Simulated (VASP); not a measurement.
# Mg2BrCl3: accuracy against cost in the precision settings and speed settings, part 3 of 5

A convergence test on Mg2BrCl3: the precision settings and speed settings. The atoms are off their equilibrium sites, so that forces can be compared too. The series runs use PBE, on a cell relaxed with PBE. The cell is invented: it takes the structure of a Materials Project entry for MgCl2 (space group 2 there), with some of its atoms replaced by other elements, volume scaled by an estimate. It may not be a known or stable phase.

VASP 6.6.1; PBE; plane waves and PAW (Br, Cl, Mg); invented cell.

Still holding for the runs below: Spin-orbit coupling is off here; it would split degenerate levels, and it lifts a valence top of Br p states by about 0.1 eV.

So far. Step 6 (Precision settings: PREC = Single): Against the first of the series the energy moves by -0.31 meV an atom while the pressure stays within 0.01 GPa, after 14 cycles in 39 s. Step 7 (Precision settings: PREC = Accurate): Against the first of the series the energy moves by -0.36 meV an atom while the pressure stays within 0.01 GPa, after 14 cycles in 46 s.

### Step 8. Precision settings: LREAL = Auto

File INCAR:

```
SYSTEM = Mg2BrCl3
PREC = Accurate
ENCUT = 400
EDIFF = 1E-06
NELM = 100
ISMEAR = -1
SIGMA = 0.05
LREAL = Auto
ALGO = Normal
GGA = PE
NBANDS = 22
LORBIT = 11
LWAVE = .FALSE.
LCHARG = .FALSE.
KPAR = 8
ISIF = 2
```

File POSCAR:

```
Mg2BrCl3
1.0
    6.8250522344      0.0123374072     -0.0203061969
    1.5694631944      7.1769037554     -0.1079299663
    2.9025531970      2.4592977586      6.0192145089
Br Cl Mg
1 3 2
Direct
    0.5020500000      0.5068460000      0.0013990000
    0.7821230000      0.9843190000      0.9002250000
    0.2155710000      0.0160030000      0.1001490000
    0.4998520000     -0.0011410000      0.4955620000
    0.4904050000      0.8724270000      0.8597500000
    0.4928770000      0.1302090000      0.1452690000
```

File KPOINTS:

```
Automatic mesh
0
Gamma
5 4 5
0 0 0
```

The projector-augmented-wave data sets are Br, Cl and Mg (PBE family, release 64).

Started as:

```console
$ mpirun -np 8 vasp_std
```

Output:

```text
[banner, memory and clock lines left out]
running    8 mpi-ranks, on    1 nodes
[...]
[... a notice as in an earlier step ...]

|                                                                             |
|               ----> ADVICE to this user running VASP <----                  |
|                                                                             |
|     You have a (more or less) 'small supercell' and for smaller cells       |
|     it is recommended to use the reciprocal-space projection scheme!        |
|     The real-space optimization is not efficient for small cells and it     |
|     is also less accurate ...                                               |
|     Therefore, set LREAL=.FALSE. in the INCAR file.                         |
|                                                                             |

 LDA part: xc-table for (Slater+PW92), standard interpolation
 POSCAR, INCAR and KPOINTS ok, starting setup
[...]
entering main loop
       N       E                     dE             d eps       ncg     rms          rms(c)
DAV:   1     0.212935172086E+03    0.21294E+03   -0.99402E+03  2244   0.899E+02
DAV:   2     0.964549958532E+01   -0.20329E+03   -0.19585E+03  3358   0.188E+02
DAV:   3    -0.202881802661E+02   -0.29934E+02   -0.29814E+02  2820   0.831E+01
DAV:   4    -0.209345886997E+02   -0.64641E+00   -0.64575E+00  2796   0.153E+01
[...]
DAV:  12    -0.199864436175E+02   -0.88688E-06   -0.13265E-05  2772   0.208E-02    0.178E-02
DAV:  13    -0.199864490724E+02   -0.54549E-05   -0.11477E-05  2694   0.198E-02    0.546E-03
DAV:  14    -0.199864490839E+02   -0.11528E-07   -0.45527E-07  2016   0.503E-03
   1 F= -.19986449E+02 E0= -.19986449E+02  d E =-.399911E-10
```

Run time: 56 s. Hardware: 8 MPI ranks of AMD EPYC 7R43, shared host; peak memory 3 GiB.

From OUTCAR (step 8):

```text
  Total       -1.4205156     -0.2520773      0.2971256     -0.2514565     -0.6291739      0.3465687
  in kB       -7.6662903     -1.3604201      1.6035382     -1.3570697     -3.3955487      1.8703747
  external PRESSURE =      -2.4743907 kB  Pullay stress =       0.0000000 kB

 POSITION                                       TOTAL-FORCE (eV/Angst)
 -----------------------------------------------------------------------------------
      4.22605      3.64722     -0.05648        -0.019683     -0.363281      0.138470
      9.49583      9.28793      5.29653        -0.579647      0.093224      0.123720
      1.78709      0.36381      0.59671         0.189278      0.114643      0.018905
      6.41758      8.39362      2.86494         0.101197      0.005276      0.262777
      7.21175      8.38176      5.07090         0.411319      0.426609      0.014896
      3.98992      1.29784      0.85034        -0.102463     -0.276472     -0.558768
 -----------------------------------------------------------------------------------
    total drift:                                0.001349      0.005768     -0.003129

  FREE ENERGIE OF THE ION-ELECTRON SYSTEM (eV)
  ---------------------------------------------------
  free  energy   TOTEN  =       -19.9864490839 eV

  energy  without entropy=      -19.9864490839  energy(sigma->0) =      -19.98644908

[... 2 parts as in an earlier step ...]

[... 1 further part left out ...]
[key lines of the parts left out:]
E-fermi :  -2.7108
```

Against PREC = Accurate, on which this run builds, the energy moves by -0.26 meV an atom while the pressure stays within 0.01 GPa, after 14 cycles in 56 s.

### Step 9. Precision settings: ADDGRID on

Changes to INCAR since step 8:

```diff
@@ -7,3 +7,3 @@
 SIGMA = 0.05
-LREAL = Auto
+LREAL = .FALSE.
 ALGO = Normal
@@ -16 +16,2 @@
 ISIF = 2
+ADDGRID = .TRUE.
```

POSCAR is that of step 8.

KPOINTS is that of step 8.

Started as:

```console
$ mpirun -np 8 vasp_std
```

Output:

```text
[... set-up lines as in an earlier step ...]
 entering main loop
       N       E                     dE             d eps       ncg     rms          rms(c)
DAV:   1     0.212937373330E+03    0.21294E+03   -0.99402E+03  2244   0.899E+02
DAV:   2     0.964702396379E+01   -0.20329E+03   -0.19585E+03  3358   0.188E+02
DAV:   3    -0.202867425365E+02   -0.29934E+02   -0.29814E+02  2820   0.831E+01
DAV:   4    -0.209331475312E+02   -0.64640E+00   -0.64574E+00  2796   0.153E+01
[...]
DAV:  12    -0.199849081686E+02   -0.91404E-06   -0.13269E-05  2772   0.208E-02    0.178E-02
DAV:  13    -0.199849136391E+02   -0.54706E-05   -0.11469E-05  2694   0.198E-02    0.546E-03
DAV:  14    -0.199849136528E+02   -0.13658E-07   -0.45515E-07  2016   0.503E-03
   1 F= -.19984914E+02 E0= -.19984914E+02  d E =-.399948E-10
```

It took 56 s on 8 MPI ranks; peak memory 4.8 GiB; 7.3 min of CPU time.

OUTCAR, selected parts (step 9):

```text
  Total       -1.4234412     -0.2535763      0.2955372     -0.2504193     -0.6303717      0.3464971
  in kB       -7.6820791     -1.3685098      1.5949661     -1.3514718     -3.4020131      1.8699881
  external PRESSURE =      -2.4852076 kB  Pullay stress =       0.0000000 kB

 POSITION                                       TOTAL-FORCE (eV/Angst)
 -----------------------------------------------------------------------------------
      4.22605      3.64722     -0.05648        -0.019514     -0.367271      0.139275
      9.49583      9.28793      5.29653        -0.579472      0.094104      0.123197
      1.78709      0.36381      0.59671         0.189472      0.115598      0.018517
      6.41758      8.39362      2.86494         0.101192      0.006241      0.262176
      7.21175      8.38176      5.07090         0.410002      0.427956      0.013927
      3.98992      1.29784      0.85034        -0.101680     -0.276628     -0.557092
 -----------------------------------------------------------------------------------
    total drift:                                0.000470     -0.000173     -0.000310

  FREE ENERGIE OF THE ION-ELECTRON SYSTEM (eV)
  ---------------------------------------------------
  free  energy   TOTEN  =       -19.9849136528 eV

  energy  without entropy=      -19.9849136528  energy(sigma->0) =      -19.98491365

[... 2 parts as in an earlier step ...]

[... 1 further part left out ...]
[key lines of the parts left out:]
E-fermi :  -2.7107
```

Against PREC = Accurate, on which this run builds, the energy stays within 0.01 meV an atom and the pressure within 0.01 GPa, after 14 cycles in 56 s.

### Step 10. Precision settings: LASPH on

Changes to INCAR since step 9:

```diff
@@ -16,2 +16,2 @@
 ISIF = 2
-ADDGRID = .TRUE.
+LASPH = .TRUE.
```

POSCAR is that of step 9.

KPOINTS is that of step 9.

Started as:

```console
$ mpirun -np 8 vasp_std
```

Output:

```text
[... set-up lines as in an earlier step ...]
 entering main loop
       N       E                     dE             d eps       ncg     rms          rms(c)
[... 1 cycle as in an earlier step ...]
DAV:   2     0.964703142153E+01   -0.20329E+03   -0.19585E+03  3358   0.188E+02
[... 3 cycles as in an earlier step ...]
DAV:   6    -0.200582273986E+02    0.88846E+00   -0.16882E+00  2694   0.568E+00    0.385E+00
DAV:   7    -0.199680348029E+02    0.90193E-01   -0.46098E-01  2700   0.297E+00    0.229E+00
DAV:   8    -0.199855394985E+02   -0.17505E-01   -0.38592E-02  2754   0.124E+00    0.306E-01
DAV:   9    -0.199861458248E+02   -0.60633E-03   -0.23157E-03  2820   0.268E-01    0.181E-01
DAV:  10    -0.199870061291E+02   -0.86030E-03   -0.92182E-04  2742   0.183E-01    0.534E-02
DAV:  11    -0.199870956705E+02   -0.89541E-04   -0.19543E-04  2846   0.752E-02    0.279E-02
DAV:  12    -0.199870967673E+02   -0.10968E-05   -0.14584E-05  2766   0.215E-02    0.167E-02
DAV:  13    -0.199871021522E+02   -0.53849E-05   -0.10719E-05  2688   0.194E-02    0.550E-03
DAV:  14    -0.199871021547E+02   -0.24520E-08   -0.46469E-07  2016   0.507E-03
   1 F= -.19987102E+02 E0= -.19987102E+02  d E =-.390522E-10
```

It took 40 s on 8 MPI ranks; peak memory 3.7 GiB; 5.2 min of CPU time.

From OUTCAR (step 10):

```text
  Total       -1.4184442     -0.2490540      0.3010273     -0.2513732     -0.6316329      0.3463318
  in kB       -7.6551114     -1.3441034      1.6245951     -1.3566197     -3.4088192      1.8690959
  external PRESSURE =      -2.4582065 kB  Pullay stress =       0.0000000 kB

 POSITION                                       TOTAL-FORCE (eV/Angst)
 -----------------------------------------------------------------------------------
      4.22605      3.64722     -0.05648        -0.019485     -0.367023      0.139198
      9.49583      9.28793      5.29653        -0.578184      0.093742      0.122688
      1.78709      0.36381      0.59671         0.187877      0.115990      0.019124
      6.41758      8.39362      2.86494         0.101411      0.006092      0.262505
      7.21175      8.38176      5.07090         0.410638      0.428699      0.014437
      3.98992      1.29784      0.85034        -0.102258     -0.277500     -0.557952
 -----------------------------------------------------------------------------------
    total drift:                                0.000292     -0.000134     -0.000312

  FREE ENERGIE OF THE ION-ELECTRON SYSTEM (eV)
  ---------------------------------------------------
  free  energy   TOTEN  =       -19.9871021547 eV

  energy  without entropy=      -19.9871021546  energy(sigma->0) =      -19.98710215

[... 2 parts as in an earlier step ...]

[... 1 further part left out ...]
[key lines of the parts left out:]
E-fermi :  -2.7103
```

Against PREC = Accurate, on which this run builds, the energy moves by -0.37 meV an atom while the pressure stays within 0.01 GPa, after 14 cycles in 40 s.

### Step 11. The precision settings series as a table

This step: convergence of PBE results with the precision; plane waves and PAW; invented cell (VASP 6.6.1).

Derived from the runs above.

Differences are taken from the run with PREC = Normal. Results of the series, by row:

| setting | status | energy less the reference (meV/atom) | pressure (GPa) | largest force difference (meV/Å) | gap (eV) | SCF cycles | wall time (s) |
| --- | --- | --- | --- | --- | --- | --- | --- |
| PREC = Low | converged | 0.3531 | -0.2518 | 9.824 | 4.61 | 14 | 23 |
| PREC = Medium | converged | 0.003582 | -0.2503 | 2.181 | 4.611 | 14 | 23 |
| PREC = Normal | converged | 0 | -0.249 | 0 | 4.611 | 14 | 25 |
| PREC = Single | converged | 0.04531 | -0.2507 | 5.26 | 4.61 | 14 | 39 |
| PREC = Accurate | converged | -0.01124 | -0.2485 | 0.497 | 4.611 | 14 | 46 |
| LREAL = Auto | converged | -0.2677 | -0.2474 | 3.767 | 4.611 | 14 | 56 |
| ADDGRID = .TRUE. | converged | -0.01179 | -0.2485 | 0.471 | 4.611 | 14 | 56 |
| LASPH = .TRUE. | converged | -0.3765 | -0.2458 | 2.066 | 4.613 | 14 | 40 |

### Step 12. Speed settings: KPAR = 1, NCORE = 1

This step: PBE; plane waves and PAW (Br, Cl, Mg); invented cell (VASP 6.6.1).

KPAR splits the ranks over k-points and NCORE shares a band among ranks; these and NSIM or LPLANE change the time, not the physics, while LREAL, PREC, ALGO and ISYM can move both.

Changes to INCAR since step 10:

```diff
@@ -14,4 +14,4 @@
 LCHARG = .FALSE.
-KPAR = 8
+KPAR = 1
+NCORE = 1
 ISIF = 2
-LASPH = .TRUE.
```

POSCAR is that of step 10.

KPOINTS is that of step 10.

Started as:

```console
$ mpirun -np 8 vasp_std
```

Output:

```text
[banner, memory and clock lines left out]
running    8 mpi-ranks, on    1 nodes
 distrk:  each k-point on    8 cores,    1 groups
 distr:  one band on    1 cores,    8 groups

 POSCAR found type information on POSCAR BrClMg
 POSCAR found :  3 types and       6 ions
 [... a notice as in an earlier step ...]

 LDA part: xc-table for (Slater+PW92), standard interpolation
|                                                                             |
|           W    W    AA    RRRRR   N    N  II  N    N   GGGG   !!!           |
|           W    W   A  A   R    R  NN   N  II  NN   N  G    G  !!!           |
|           W    W  A    A  R    R  N N  N  II  N N  N  G       !!!           |
|           W WW W  AAAAAA  RRRRR   N  N N  II  N  N N  G  GGG   !            |
|           WW  WW  A    A  R   R   N   NN  II  N   NN  G    G                |
|           W    W  A    A  R    R  N    N  II  N    N   GGGG   !!!           |
|                                                                             |
|     The number of bands has been changed from the values supplied in        |
|     The orbitals not found in the WAVECAR file will be initialized with     |
|     random numbers, which is usually adequate. For correlated               |
|     calculations, however, you should redo the groundstate calculation.     |
|     I found NBANDS = 22. Now, NBANDS = 24.                                  |
|                                                                             |

 POSCAR, INCAR and KPOINTS ok, starting setup
 FFT: planning ... GRIDC
 FFT: planning ... GRID_SOFT
 FFT: planning ... GRID
 WAVECAR not read
 entering main loop
       N       E                     dE             d eps       ncg     rms          rms(c)
DAV:   1     0.208928655893E+03    0.20893E+03   -0.98334E+03  2448   0.825E+02
DAV:   2     0.820851032389E+01   -0.20072E+03   -0.19095E+03  3648   0.175E+02
DAV:   3    -0.203660091417E+02   -0.28575E+02   -0.28452E+02  3232   0.760E+01
DAV:   4    -0.209357223313E+02   -0.56971E+00   -0.56934E+00  3128   0.135E+01
DAV:   5    -0.209467804192E+02   -0.11058E-01   -0.11057E-01  3248   0.191E+00    0.527E+00
DAV:   6    -0.200569291719E+02    0.88985E+00   -0.15689E+00  3016   0.521E+00    0.381E+00
DAV:   7    -0.199663327187E+02    0.90596E-01   -0.42849E-01  3168   0.273E+00    0.229E+00
DAV:   8    -0.199835896491E+02   -0.17257E-01   -0.38339E-02  3192   0.114E+00    0.335E-01
DAV:   9    -0.199839431129E+02   -0.35346E-03   -0.19829E-03  3208   0.242E-01    0.174E-01
DAV:  10    -0.199847879836E+02   -0.84487E-03   -0.88538E-04  3184   0.167E-01    0.544E-02
DAV:  11    -0.199849026996E+02   -0.11472E-03   -0.19775E-04  3176   0.738E-02    0.299E-02
DAV:  12    -0.199849051367E+02   -0.24371E-05   -0.13233E-05  3152   0.197E-02    0.182E-02
DAV:  13    -0.199849103689E+02   -0.52322E-05   -0.10671E-05  3080   0.178E-02    0.529E-03
DAV:  14    -0.199849103756E+02   -0.66523E-08   -0.43790E-07  2432   0.467E-03
   1 F= -.19984910E+02 E0= -.19984910E+02  d E =-.115329E-09
```

Elapsed: 38 s, on 8 MPI ranks; peak memory 1.6 GiB; 5 min of CPU time.

OUTCAR, selected parts (step 12):

```text
   k-points           NKPTS =     51   k-points in BZ     NKDIM =     51   number of bands    NBANDS=     24

   NELECT =      32.0000    total number of electrons

 E-fermi :  -2.7659

 k-point     1 :       0.0000    0.0000    0.0000
  band No.  band energies     occupation
    ...
     12      -4.6272      2.00000
     13      -4.4238      2.00000
     14      -4.3487      2.00000
     15      -4.1389      2.00000
     16      -3.8920      2.00000
     17       0.7283      0.00000
     18       2.9601      0.00000
     19       3.7627      0.00000
     20       3.8311      0.00000
     21       4.1029      0.00000
    ...

  Total       -1.4240754     -0.2535711      0.2949962     -0.2503762     -0.6305380      0.3466249
  in kB       -7.6855019     -1.3684816      1.5920460     -1.3512392     -3.4029106      1.8706779
  external PRESSURE =      -2.4873125 kB  Pullay stress =       0.0000000 kB

 POSITION                                       TOTAL-FORCE (eV/Angst)
 -----------------------------------------------------------------------------------
      4.22605      3.64722     -0.05648        -0.019616     -0.367200      0.139248
      9.49583      9.28793      5.29653        -0.579410      0.094011      0.123081
      1.78709      0.36381      0.59671         0.189370      0.115698      0.018550
      6.41758      8.39362      2.86494         0.101250      0.006177      0.262306
      7.21175      8.38176      5.07090         0.410047      0.427957      0.013913
      3.98992      1.29784      0.85034        -0.101642     -0.276642     -0.557097
 -----------------------------------------------------------------------------------
    total drift:                                0.000223     -0.000124     -0.000258

  FREE ENERGIE OF THE ION-ELECTRON SYSTEM (eV)
  ---------------------------------------------------
  free  energy   TOTEN  =       -19.9849103756 eV

  energy  without entropy=      -19.9849103755  energy(sigma->0) =      -19.98491038

[... 6 parts as in an earlier step ...]

[... 10 further parts left out ...]
```

This step gave:

| Property | Result |
| --- | --- |
| bands | 24 |
| free energy (TOTEN) | -19.98 eV |
| Fermi energy | -2.766 eV |
| pressure | -0.2487 GPa |
| gap on the k-mesh | 4.611 eV |
| least direct gap on the k-mesh | 4.620 eV |

The series starts at -3.3308 eV an atom and -0.25 GPa, after 14 cycles in 38 s.

### Step 13. Speed settings: KPAR = 1, NCORE = 2

Changes to INCAR since step 12:

```diff
@@ -15,3 +15,3 @@
 KPAR = 1
-NCORE = 1
+NCORE = 2
 ISIF = 2
```

POSCAR is that of step 12.

KPOINTS is that of step 12.

Started as:

```console
$ mpirun -np 8 vasp_std
```

Output:

```text
[banner, memory and clock lines left out]
running    8 mpi-ranks, on    1 nodes
[...]
LDA part: xc-table for (Slater+PW92), standard interpolation
 [... a notice as in an earlier step ...]

 POSCAR, INCAR and KPOINTS ok, starting setup
[...]
entering main loop
       N       E                     dE             d eps       ncg     rms          rms(c)
[... 4 cycles as in an earlier step ...]
DAV:   5    -0.209467804193E+02   -0.11058E-01   -0.11057E-01  3248   0.191E+00    0.527E+00
DAV:   6    -0.200569291718E+02    0.88985E+00   -0.15689E+00  3016   0.521E+00    0.381E+00
DAV:   7    -0.199663327186E+02    0.90596E-01   -0.42849E-01  3168   0.273E+00    0.229E+00
[... 2 cycles as in an earlier step ...]
DAV:  10    -0.199847879837E+02   -0.84487E-03   -0.88538E-04  3184   0.167E-01    0.544E-02
[... 3 cycles as in an earlier step ...]
DAV:  14    -0.199849103756E+02   -0.66200E-08   -0.43790E-07  2432   0.467E-03
   1 F= -.19984910E+02 E0= -.19984910E+02  d E =-.115329E-09
```

Wall time 33 s (8 MPI ranks); peak memory 1.2 GiB; 4.3 min of CPU time.

Parts of OUTCAR (step 13):

```text
  Total       -1.4240754     -0.2535711      0.2949962     -0.2503762     -0.6305380      0.3466249
  in kB       -7.6855018     -1.3684816      1.5920459     -1.3512391     -3.4029106      1.8706776
  external PRESSURE =      -2.4873125 kB  Pullay stress =       0.0000000 kB

  energy  without entropy=      -19.9849103754  energy(sigma->0) =      -19.98491038

[... 4 parts as in an earlier step ...]

[... 1 further part left out ...]
[key lines of the parts left out:]
E-fermi :  -2.7659
```

Against the first of the series the energy stays within 0.01 meV an atom and the pressure within 0.01 GPa, after 14 cycles in 33 s.

(Continued in part 4 of 5.)

[Lines on the potential files, build, host, timing and source positions are cut from VASP's logs without a mark.]

[Logs are printed without paths, hosts, clocks, repeated set-up lines and the standing remarks that a program may print on its own settings, such as how far it seeks lower states.]

[Hosts, paths, dates, database ids (printed as entryN), source tags and the programs' standing remarks are cut or masked in the printed files.]

[A measured line is paired with the nearest computed mode of its activity, which favours agreement.]

[In band tables of VASP the shares of atoms and orbitals are scaled to a sum of 1 inside the atoms' spheres.]
